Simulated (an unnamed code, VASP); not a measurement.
# BaMn2P2 in two plane-wave programs, part 2 of 2

One calculation is typed for both programs; each brings its own data sets and cutoff. How far apart do they land? The cell is taken from a series of runs on this material, whose earlier steps may have relaxed, scaled, displaced or heated it; both programs get it as it stands.

VASP 6.6.1 and the unnamed code.

So far. Step 2 (unnamed code: single point, PBE): The run ends at a pressure of -3.77 GPa, with forces up to 0.74 eV/Å.

## 4. Comparison

Known differences besides the potentials themselves: VASP starts from the moments at which the unnamed code ended; the data sets hold 50 valence electrons in the unnamed code (default PAW (the set named soft_2) files) and 46 in VASP; the cutoff is 420 eV in the unnamed code and 400 eV in VASP; site moments are counted in spheres of each program's own size. Total energies have different zeros and are not compared.

Compared:

```csv
quantity,unnamed code,VASP,difference
pressure (GPa),-3.77,-3.67,-0.10
gap on the k mesh (eV),0.115,0.098,+0.017
moment on Mn2 (μB),3.30,3.42,-0.12
moment on Mn3 (μB),-3.30,-3.42,+0.12
```

Forces (eV/Å; atoms numbered as in POSCAR):

```csv
atom,"unnamed code x, y, z","VASP x, y, z"
Ba1,"0.000, 0.000, 0.000","0.000, 0.000, 0.000"
Mn2,"0.000, 0.000, 0.000","0.000, 0.000, 0.000"
Mn3,"0.000, 0.000, 0.000","0.000, 0.000, 0.000"
P4,"0.000, 0.000, 0.745","0.000, 0.000, 0.780"
P5,"0.000, 0.000, -0.745","0.000, 0.000, -0.780"
```

The forces differ by 13 meV/Å r.m.s., which is 4.5 % of the r.m.s. force of 0.28 eV/Å (both taken over all components). A gap on the mesh is an upper bound, since the band edges may lie between its points. The unnamed code's pressure holds a Pulay correction of 0.03 GPa; VASP's holds none.

## 5. What the set-up changes

Further runs change the set-up of one program: the unnamed code's method, potentials or start, or VASP's data sets, cutoff or form of LDA. The table gives the unnamed code less VASP for each quantity, since a change that brings one quantity closer may part another. Site moments also change with the sphere that a data set brings.

```csv
run,r.m.s. force difference (meV/Å),pressure (GPa),gap on the k mesh (eV),moment on Mn2 (μB),moment on Mn3 (μB)
as above,13,-0.098,0.017,-0.12,0.12
"VASP with the data sets Ba_sv_GW, Mn_sv_GW and P_GW and a cutoff of 620 eV",6.1,0.44,0.0013,0.017,-0.017
"VASP with the data sets Ba_sv, Mn_pv and P_h and a cutoff of 630 eV",13,-0.45,0.015,-0.12,0.12
```

## 6. The unnamed code: single point, LDA

With cell and atoms fixed, the geometry can't cause a difference; cores, projectors, grids and the points listed under the comparison can.

The cell is taken from a series of runs on this material, whose earlier steps may have relaxed, scaled, displaced or heated it; both programs get it as it stands.

Contents of input.yaml:

```yaml
crystal:
  lattice:
    - [-2.0185, 2.0185, 6.5305]
    - [2.0185, -2.0185, 6.5305]
    - [2.0185, 2.0185, -6.5305]
  atoms:
    - { symbol: Ba, position: [0.0, 0.0, 0.0] }
    - { symbol: Mn, position: [0.25, 0.75, 0.5], spin: 4.8 }
    - { symbol: Mn, position: [0.75, 0.25, 0.5], spin: -4.8 }
    - { symbol: P, position: [0.643, 0.643, 0.0] }
    - { symbol: P, position: [0.357, 0.357, 0.0] }
hamiltonian:
  xc: lda
  pseudopotentials: { kind: paw }
magnetization:
  spin_polarized: true
kpoints:
  mp_grid: { grid: [10, 10, 10] }
scf:
  occupations: { method: gaussian, width: 0.05 }
  n_extra_bands: 11
output:
  forces: true
  stress: true
  eigenvalues: true
```

On the command line:

```console
> dft run input.yaml --threads 2 --pin off --max-ram 4608MiB --backend cpu --events-out ev --progress --plain --runs-dir out
```

Numbers of over 12 decimals in the logs are rounded to 6 here.

The log of the run:

```text
[...]
Crystal: 5 atoms, lattice volume = 106.430 Å³
Basis set: ecut = 420 eV, 2073 PW (Γ), FFT grids on a1+a3, a2+a3, a3
Bands: 36, of which v1, the nominal top of the filled ones, is band 25 counted from 1 (24 counted from 0)
Symmetry: 8 space group operations
[...]
k-points: 102 of 1000 (time reversal used)
[...]
k-point 1 ↑: bands = [... 21 lower, 8.1027, 9.5531, 9.6730, 10.0302, 10.3470, 10.6882, 11.3333, 11.8930, ... 7 higher]
  k-point 2 ↑: bands = [... 21 lower, 8.1172, 8.9957, 9.2967, 9.8432, 10.3076, 10.9059, 11.3189, 11.5333, ... 7 higher]
  k-point 101 ↓: bands = [... 21 lower, 8.4329, 8.8805, 10.0273, 10.0273, 10.2062, 10.3433, 11.3509, 11.5603, ... 7 higher]
[key lines of the parts left out:]
SCF converged after 12 iterations
Magnetization: -0.0000 μB (25.0000 up, 25.0000 down)
Free energy (F): -14917.060818 eV
Fermi energy:    10.081030 eV
P = ⅓ Tr σ = -10.8128 GPa (-108.128 kbar)
```

Elapsed: 1.9 min, on 2 threads of Arm Neoverse N1, shared host; peak memory 0.8 GiB.

The run ends at a pressure of -10.81 GPa, with forces up to 1.3 eV/Å.

## 7. VASP: single point, LDA

The same cell, functional (in two slightly different forms), mesh and smearing now go to VASP, with its own data sets and cutoff.

Contents of INCAR:

```
SYSTEM = BaMn2P2
PREC = Accurate
ENCUT = 400
EDIFF = 1E-06
NELM = 100
ISMEAR = 0
SIGMA = 0.05
LREAL = .FALSE.
ALGO = Normal
GGA = PW92
NBANDS = 31
ISPIN = 2
MAGMOM = -0 3.1 -3.1 -0 -0
LASPH = .TRUE.
LMAXMIX = 4
LORBIT = 11
LWAVE = .FALSE.
LCHARG = .FALSE.
KPAR = 2
ISIF = 2
```

Contents of POSCAR:

```
BaMn2P2
1.0
   -2.0185000000      2.0185000000      6.5305000000
    2.0185000000     -2.0185000000      6.5305000000
    2.0185000000      2.0185000000     -6.5305000000
Ba Mn P
1 2 2
Direct
    0.0000000000      0.0000000000      0.0000000000
    0.2500000000      0.7500000000      0.5000000000
    0.7500000000      0.2500000000      0.5000000000
    0.6430000000      0.6430000000      0.0000000000
    0.3570000000      0.3570000000      0.0000000000
```

Contents of KPOINTS:

```
Automatic mesh
0
Gamma
10 10 10
0 0 0
```

Potentials, in the order of the species: Ba_sv, Mn_pv and P (LDA family, release 64).

On the command line:

```console
> mpirun -np 2 vasp_std
```

The log of the run:

```text
[banner, memory and clock lines left out]
running    2 mpi-ranks, on    1 nodes
[...]
|                                                                             |
|               ----> ADVICE to this user running VASP <----                  |
|                                                                             |
|     You enforced a specific xc type in the INCAR file but a different       |
|     [... a line on the potential file left out ...]
|     I HOPE YOU KNOW WHAT YOU ARE DOING!                                     |
|                                                                             |

 LDA part: xc-table for (Slater(with rela. corr.)+PW92), standard interpolation
 POSCAR, INCAR and KPOINTS ok, starting setup
[...]
entering main loop
       N       E                     dE             d eps       ncg     rms          rms(c)
DAV:   1     0.387224191133E+03    0.38722E+03   -0.21200E+04 13872   0.125E+03
DAV:   2    -0.123363592418E+02   -0.39956E+03   -0.38153E+03 13732   0.365E+02
DAV:   3    -0.410482788650E+02   -0.28712E+02   -0.27596E+02 16286   0.102E+02
DAV:   4    -0.419932601461E+02   -0.94498E+00   -0.93767E+00 17262   0.167E+01
[...]
DAV:  15    -0.374214678178E+02    0.89155E-05   -0.50784E-05 17020   0.448E-02    0.269E-02
DAV:  16    -0.374214701283E+02   -0.23105E-05   -0.71493E-06 14649   0.216E-02    0.979E-03
DAV:  17    -0.374214701219E+02    0.64701E-08   -0.74844E-07  8508   0.595E-03
   1 F= -.37421470E+02 E0= -.37421232E+02  d E =-.475339E-03  mag=     0.0000
```

Hardware: 2 MPI ranks of Intel Xeon 6975P-C (Granite Rapids), shared host.

Parts of OUTCAR (step 7):

```text
  Total       -7.3431305     -7.3431305     -6.6871017      0.0000000      0.0000000      0.0000000
  in kB     -110.5421475   -110.5421475   -100.6664092      0.0000000      0.0000000      0.0000000
  external PRESSURE =    -107.2502348 kB  Pullay stress =       0.0000000 kB

 POSITION                                       TOTAL-FORCE (eV/Angst)
 -----------------------------------------------------------------------------------
      0.00000      0.00000      0.00000         0.000000      0.000000      0.000000
      2.01850     -0.00000      3.26525         0.000000      0.000000      0.000000
     -0.00000      2.01850      3.26525         0.000000      0.000000      0.000000
      0.00000      0.00000      8.39822        -0.000000     -0.000000      1.380569
      0.00000      0.00000      4.66278         0.000000      0.000000     -1.380569
 -----------------------------------------------------------------------------------
    total drift:                                0.000000     -0.000000      0.000000

  FREE ENERGIE OF THE ION-ELECTRON SYSTEM (eV)
  ---------------------------------------------------
  free  energy   TOTEN  =       -37.4214701219 eV

  energy  without entropy=      -37.4209947829  energy(sigma->0) =      -37.42123245

 magnetization (x)
# of ion       s       p       d       tot
------------------------------------------
    1        0.000   0.000   0.000   0.000
    2        0.033   0.043   3.123   3.199
    3       -0.033  -0.043  -3.123  -3.199
    4        0.000   0.000   0.000   0.000
    5        0.000   0.000   0.000   0.000
--------------------------------------------------
tot         -0.000   0.000   0.000  -0.000

[... 2 parts as in an earlier step ...]

[... 1 further part left out ...]
[key lines of the parts left out:]
E-fermi :   5.3474
```

The run ends at a pressure of -10.73 GPa, with forces up to 1.4 eV/Å.

## 8. Comparison

What differs besides the data sets and the points named for the pairs above, as far as they apply: VASP's log shows a relativistic correction to its local exchange, the unnamed code's none. Total energies have different zeros and are not compared.

Compared:

```csv
quantity,unnamed code,VASP,difference
pressure (GPa),-10.81,-10.73,-0.09
moment on Mn2 (μB),3.10,3.20,-0.10
moment on Mn3 (μB),-3.10,-3.20,+0.10
```

Forces (eV/Å; atoms numbered as in POSCAR):

```csv
atom,"unnamed code x, y, z","VASP x, y, z"
Ba1,"0.000, 0.000, 0.000","0.000, 0.000, 0.000"
Mn2,"0.000, 0.000, 0.000","0.000, 0.000, 0.000"
Mn3,"0.000, 0.000, 0.000","0.000, 0.000, 0.000"
P4,"0.000, 0.000, 1.328","0.000, 0.000, 1.381"
P5,"0.000, 0.000, -1.328","0.000, 0.000, -1.381"
```

The forces differ by 19 meV/Å r.m.s., which is 3.8 % of the r.m.s. force of 0.50 eV/Å (both taken over all components). The unnamed code's pressure holds a Pulay correction of 0.03 GPa; VASP's holds none.

## 9. Other set-ups

Further runs change the set-up of one program: the unnamed code's method, potentials or start, or VASP's data sets, cutoff or form of LDA. The table gives the unnamed code less VASP for each quantity, since a change that brings one quantity closer may part another. Site moments also change with the sphere that a data set brings.

```csv
run,r.m.s. force difference (meV/Å),pressure (GPa),moment on Mn2 (μB),moment on Mn3 (μB)
as above,19,-0.088,-0.099,0.099
"VASP with GGA = CA, the Perdew-Zunger form of LDA",54,0.53,-0.0090,0.0090
"VASP with the data sets Ba_sv_GW, Mn_sv_GW and P_GW, a cutoff of 620 eV and GGA = CA, the Perdew-Zunger form of LDA",31,1.1,0.11,-0.11
"VASP with the data sets Ba_sv, Mn_pv and P_h, a cutoff of 630 eV and GGA = CA, the Perdew-Zunger form of LDA",53,0.22,-0.0080,0.0080
```

## 10. Results

```
r.m.s. force difference (single point, PBE) : 4.5 % of the r.m.s. force
r.m.s. force difference (single point, LDA) : 3.8 % of the r.m.s. force
```

In words: The r.m.s. force difference is 4.5 % of the r.m.s. force (single point, PBE), beyond the 3 % picked in this series as the mark of a large difference. Single point, PBE, VASP with the data sets Ba_sv_GW, Mn_sv_GW and P_GW and a cutoff of 620 eV: r.m.s. force difference goes from 13 to 6.1 meV/Å; the difference in pressure goes from -0.098 to 0.44 GPa; the difference in gap on the k mesh goes from 0.017 to 0.0013 eV; the difference in moment on Mn2 goes from -0.12 to 0.017 μB; the difference in moment on Mn3 goes from 0.12 to -0.017 μB. Single point, PBE, VASP with the data sets Ba_sv, Mn_pv and P_h and a cutoff of 630 eV: the difference in pressure goes from -0.098 to -0.45 GPa. Single point, LDA, VASP with GGA = CA, the Perdew-Zunger form of LDA: r.m.s. force difference goes from 19 to 54 meV/Å; the difference in pressure goes from -0.088 to 0.53 GPa; the difference in moment on Mn2 goes from -0.099 to -0.0090 μB; the difference in moment on Mn3 goes from 0.099 to 0.0090 μB. Single point, LDA, VASP with the data sets Ba_sv_GW, Mn_sv_GW and P_GW, a cutoff of 620 eV and GGA = CA, the Perdew-Zunger form of LDA: r.m.s. force difference goes from 19 to 31 meV/Å; the difference in pressure goes from -0.088 to 1.1 GPa; the difference in moment on Mn2 goes from -0.099 to 0.11 μB; the difference in moment on Mn3 goes from 0.099 to -0.11 μB. Single point, LDA, VASP with the data sets Ba_sv, Mn_pv and P_h, a cutoff of 630 eV and GGA = CA, the Perdew-Zunger form of LDA: r.m.s. force difference goes from 19 to 53 meV/Å; the difference in pressure goes from -0.088 to 0.22 GPa; the difference in moment on Mn2 goes from -0.099 to -0.0080 μB; the difference in moment on Mn3 goes from 0.099 to 0.0080 μB. Such differences can come from data sets, numerical settings and the points named under the comparisons, not from the functional's error against experiment.

[Lines on the potential files, build, host, timing and source positions are cut from VASP's logs without a mark.]

[Logs are printed without paths, hosts, clocks, repeated set-up lines and the standing remarks that a program may print on its own settings, such as how far it seeks lower states.]

[Hosts, paths, dates, database ids (printed as entryN), source tags and the programs' standing remarks are cut or masked in the printed files.]
